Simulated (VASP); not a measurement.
# Li3Mg (Fm-3m) in VASP: a series of runs, part 2 of 2

VASP 6.6.1. The steps go on from the part before.

## 3. Single point, PBEsol

INCAR

```
SYSTEM = Li3Mg
ALGO = Normal ; EDIFF = 1E-6
ENCUT = 520 ; GGA = PS
ISIF = 2 ; ISMEAR = -1
LASPH = .TRUE. ; LCHARG = .FALSE.
LREAL = .FALSE. ; LWAVE = .FALSE.
NBANDS = 14 ; NELM = 60
PREC = Accurate ; SIGMA = 0.05
```

KPOINTS

```
k-points
0
G
  6 6 6
  0 0 0
```

POSCAR

```
Li3Mg
1.0
    4.8491650000      0.0000000000      0.0000000000
    2.4245825000      4.1995000771      0.0000000000
    2.4245825000      1.3998333590      3.9593266429
Li Mg
3 1
Direct
    0.2500000000      0.2500000000      0.2500000000
    0.5000000000      0.5000000000      0.5000000000
    0.7500000000      0.7500000000      0.7500000000
    0.0000000000      0.0000000000      0.0000000000
```

Potentials or basis: VASP PAW PBE potentials, release 64 (Li_sv, Mg).

The run is started by

```
> cat potpaw_PBE.64/Li_sv/POTCAR potpaw_PBE.64/Mg/POTCAR > POTCAR
> mpirun -np 1 vasp_std > vasp.out
```

OUTCAR:

```text
SYSTEM = Li3Mg
   EDIFF = 1E-6
   ENCUT = 520
   GGA = PS
   ISIF = 2
   ISMEAR = -1
   LASPH = .TRUE.
   LREAL = .FALSE.
   NELM = 60
   PREC = Accurate

 ion  position               nearest neighbor table
   1  0.250  0.250  0.250-   4 2.97   4 2.97   4 2.97   4 2.97
   2  0.500  0.500  0.500-
   3  0.750  0.750  0.750-   4 2.97   4 2.97   4 2.97   4 2.97
   4  0.000  0.000  0.000-   3 2.97   1 2.97   3 2.97   1 2.97   3 2.97   1 2.97   3 2.97   1 2.97

  LATTYP: Found a face centered cubic cell.
 ALAT       =     6.8577549091

  Lattice vectors:

 A1 = (   4.8491650000,   0.0000000000,   0.0000000000)
 A2 = (   2.4245825000,   4.1995000771,   0.0000000000)
 A3 = (   2.4245825000,   1.3998333590,   3.9593266429)

Analysis of symmetry for initial positions (statically):
=====================================================================
 Subroutine PRICEL returns:
 Original cell was already a primitive cell.

 Routine SETGRP: Setting up the symmetry group for a
 face centered cubic supercell.

 Subroutine GETGRP returns: Found 48 space group operations
 (whereof 48 operations were pure point group operations)
 out of a pool of 48 trial point group operations.

The static configuration has the point symmetry O_h .

Analysis of symmetry for dynamics (positions and initial velocities):
=====================================================================
 Subroutine PRICEL returns:
 Original cell was already a primitive cell.

 Routine SETGRP: Setting up the symmetry group for a
 face centered cubic supercell.

 Subroutine GETGRP returns: Found 48 space group operations
 (whereof 48 operations were pure point group operations)
 out of a pool of 48 trial point group operations.

The dynamic configuration has the point symmetry O_h .

 Subroutine INISYM returns: Found 48 space group operations
 (whereof 48 operations are pure point group operations),
 and found     1 'primitive' translations

[... 120 lines left out ...]
 non-spin polarized calculation
  energy-cutoff  :      520.00
  volume of cell :       80.63
 maximum number of plane-waves:      2200
   NGX = 17   NGY = 17   NGZ = 17

 number of electron      10.9999973 magnetization

 Free energy of the ion-electron system (eV)
  ---------------------------------------------------
  ext. energy  EPLUGINS =         0.00000000
  ---------------------------------------------------
  free energy    TOTEN  =        -7.75275666 eV

  energy without entropy =       -7.74234205  energy(sigma->0) =       -7.74754936

 E-fermi :   1.1921     XC(G=0):  -7.5640

 val. band max:        1.0574613983   @ k =  -0.3333   0.3333   0.1667
 cond. band min:       1.2752865308   @ k =   0.3333   0.3333  -0.0000
 fundamental gap:      0.2178251325
 Fermi energy:         1.1920965239

 k-point     1 :       0.0000    0.0000    0.0000
  band No.  band energies     occupation
      1     -44.5444      2.00000
      2     -44.4755      2.00000
      3     -44.4728      2.00000
      4      -3.4748      2.00000
      5       4.0202      0.00000
      6       4.0202      0.00000
      7       4.0202      0.00000
      8       4.1942      0.00000
      9       4.1942      0.00000
     10       4.1942      0.00000
     11       6.5222      0.00000
     12       6.5222      0.00000
     13       6.5222      0.00000
     14       7.5854      0.00000
[... 241 lines left out ...]
      1     -44.5420      2.00000
      2     -44.4760      2.00000
      3     -44.4751      2.00000
      4      -1.1278      2.00000
      5      -0.1307      2.00000
      6       0.3854      2.00000
      7       0.5117      2.00000
      8       4.4626      0.00000
      9       4.9617      0.00000
     10       7.1851      0.00000
     11       7.1920      0.00000
     12       9.3883      0.00000
     13      10.1108      0.00000
     14      10.5506      0.00000

------------------------ aborting loop because EDIFF is reached ----------------------------------------

  FORCE on cell =-STRESS in cart. coord.  units (eV):
  Direction    XX          YY          ZZ          XY          YZ          ZX
  --------------------------------------------------------------------------------------
  -------------------------------------------------------------------------------------
  Total       -0.1088778     -0.1088778     -0.1088778     -0.0000000      0.0000000     -0.0000000
  in kB       -2.1635347     -2.1635347     -2.1635347     -0.0000000      0.0000000     -0.0000000
  external PRESSURE =      -2.1635347 kB  Pullay stress =       0.0000000 kB

 VOLUME and BASIS-vectors are now :
 -----------------------------------------------------------------------------
  energy-cutoff  :      520.00
  volume of cell :       80.63
      direct lattice vectors                 reciprocal lattice vectors
     4.849165000  0.000000000  0.000000000     0.206221071 -0.119061791 -0.084189400
     2.424582500  4.199500077  0.000000000     0.000000000  0.238123582 -0.084189400
     2.424582500  1.399833359  3.959326643     0.000000000  0.000000000  0.252568199

 POSITION                                       TOTAL-FORCE (eV/Angst)
 -----------------------------------------------------------------------------------
      2.42458      1.39983      0.98983         0.000000      0.000000      0.000000
      4.84917      2.79967      1.97966        -0.000000     -0.000000      0.000000
      7.27375      4.19950      2.96949        -0.000000     -0.000000     -0.000000
      0.00000      0.00000      0.00000        -0.000000     -0.000000      0.000000
 -----------------------------------------------------------------------------------
    total drift:                                0.000000      0.000000      0.000000

  FREE ENERGIE OF THE ION-ELECTRON SYSTEM (eV)
  ---------------------------------------------------
  free  energy   TOTEN  =        -7.7527566623 eV

  energy  without entropy=       -7.7423420531  energy(sigma->0) =       -7.74754936
```

OSZICAR:

```text
N       E                     dE             d eps       ncg     rms          rms(c)
DAV:   1     0.379133449790E+02    0.37913E+02   -0.49647E+03   448   0.709E+02
DAV:   2     0.167329194810E+01   -0.36240E+02   -0.35103E+02   556   0.170E+02
DAV:   3    -0.767997455733E+01   -0.93533E+01   -0.92367E+01   878   0.424E+01
DAV:   4    -0.784109515376E+01   -0.16112E+00   -0.16109E+00   502   0.105E+01
DAV:   5    -0.784580885507E+01   -0.47137E-02   -0.47135E-02   736   0.139E+00    0.109E+00
DAV:   6    -0.778539524024E+01    0.60414E-01   -0.26167E-02   526   0.529E-01    0.656E-01
DAV:   7    -0.775289915515E+01    0.32496E-01   -0.53942E-02   538   0.697E-01    0.672E-02
DAV:   8    -0.775275683810E+01    0.14232E-03   -0.15428E-03   594   0.331E-01    0.111E-02
DAV:   9    -0.775275973192E+01   -0.28938E-05   -0.96173E-05   602   0.724E-02    0.709E-03
DAV:  10    -0.775275668609E+01    0.30458E-05   -0.66424E-06   712   0.162E-02    0.114E-03
DAV:  11    -0.775275666233E+01    0.23755E-07   -0.12187E-07   416   0.265E-03
   1 F= -.77527567E+01 E0= -.77475494E+01  d E =-.104146E-01
```

stdout:

```text
POSCAR found type information on POSCAR LiMg
 POSCAR found :  2 types and       4 ions
 scaLAPACK will be used
 -----------------------------------------------------------------------------
|                                                                             |
|                                                                             |
|     You enforced a specific xc type in the INCAR file but a different       |
|     I HOPE YOU KNOW WHAT YOU ARE DOING!                                     |
|                                                                             |
 -----------------------------------------------------------------------------

 LDA part: xc-table for (Slater+PW92), standard interpolation
 POSCAR, INCAR and KPOINTS ok, starting setup
 FFT: planning ... GRIDC
 FFT: planning ... GRID_SOFT
 FFT: planning ... GRID
 WAVECAR not read
 entering main loop
```

Wall time 12 s (1 thread of Intel Xeon Platinum 8488C (Sapphire Rapids), shared host); peak memory 0.2 GiB.

What came out:

* Free energy: -7.7528 eV
* Band gap on the k mesh: none (metal or under the smearing width)

Levels at points of the mesh, in eV from the Fermi level:
```csv
k point,band 3,band 4,band 5,band 6,band 7,band 8
"(0.00, 0.00, 0.00)",-45.66,-4.67,2.83,2.83,2.83,3.00
"(0.50, 0.00, 0.00)",-45.67,-3.14,-2.16,2.10,2.10,2.18
"(0.50, 0.50, 0.00)",-45.67,-2.48,-1.56,-0.16,-0.16,1.92
```

Caveat: the cutoff is under 1.25 times the usual one of these potentials, so pressure, stress and relaxed cells hold a basis-set (Pulay) error; the PAW data sets were made with another functional, which shifts forces and pressure a little.
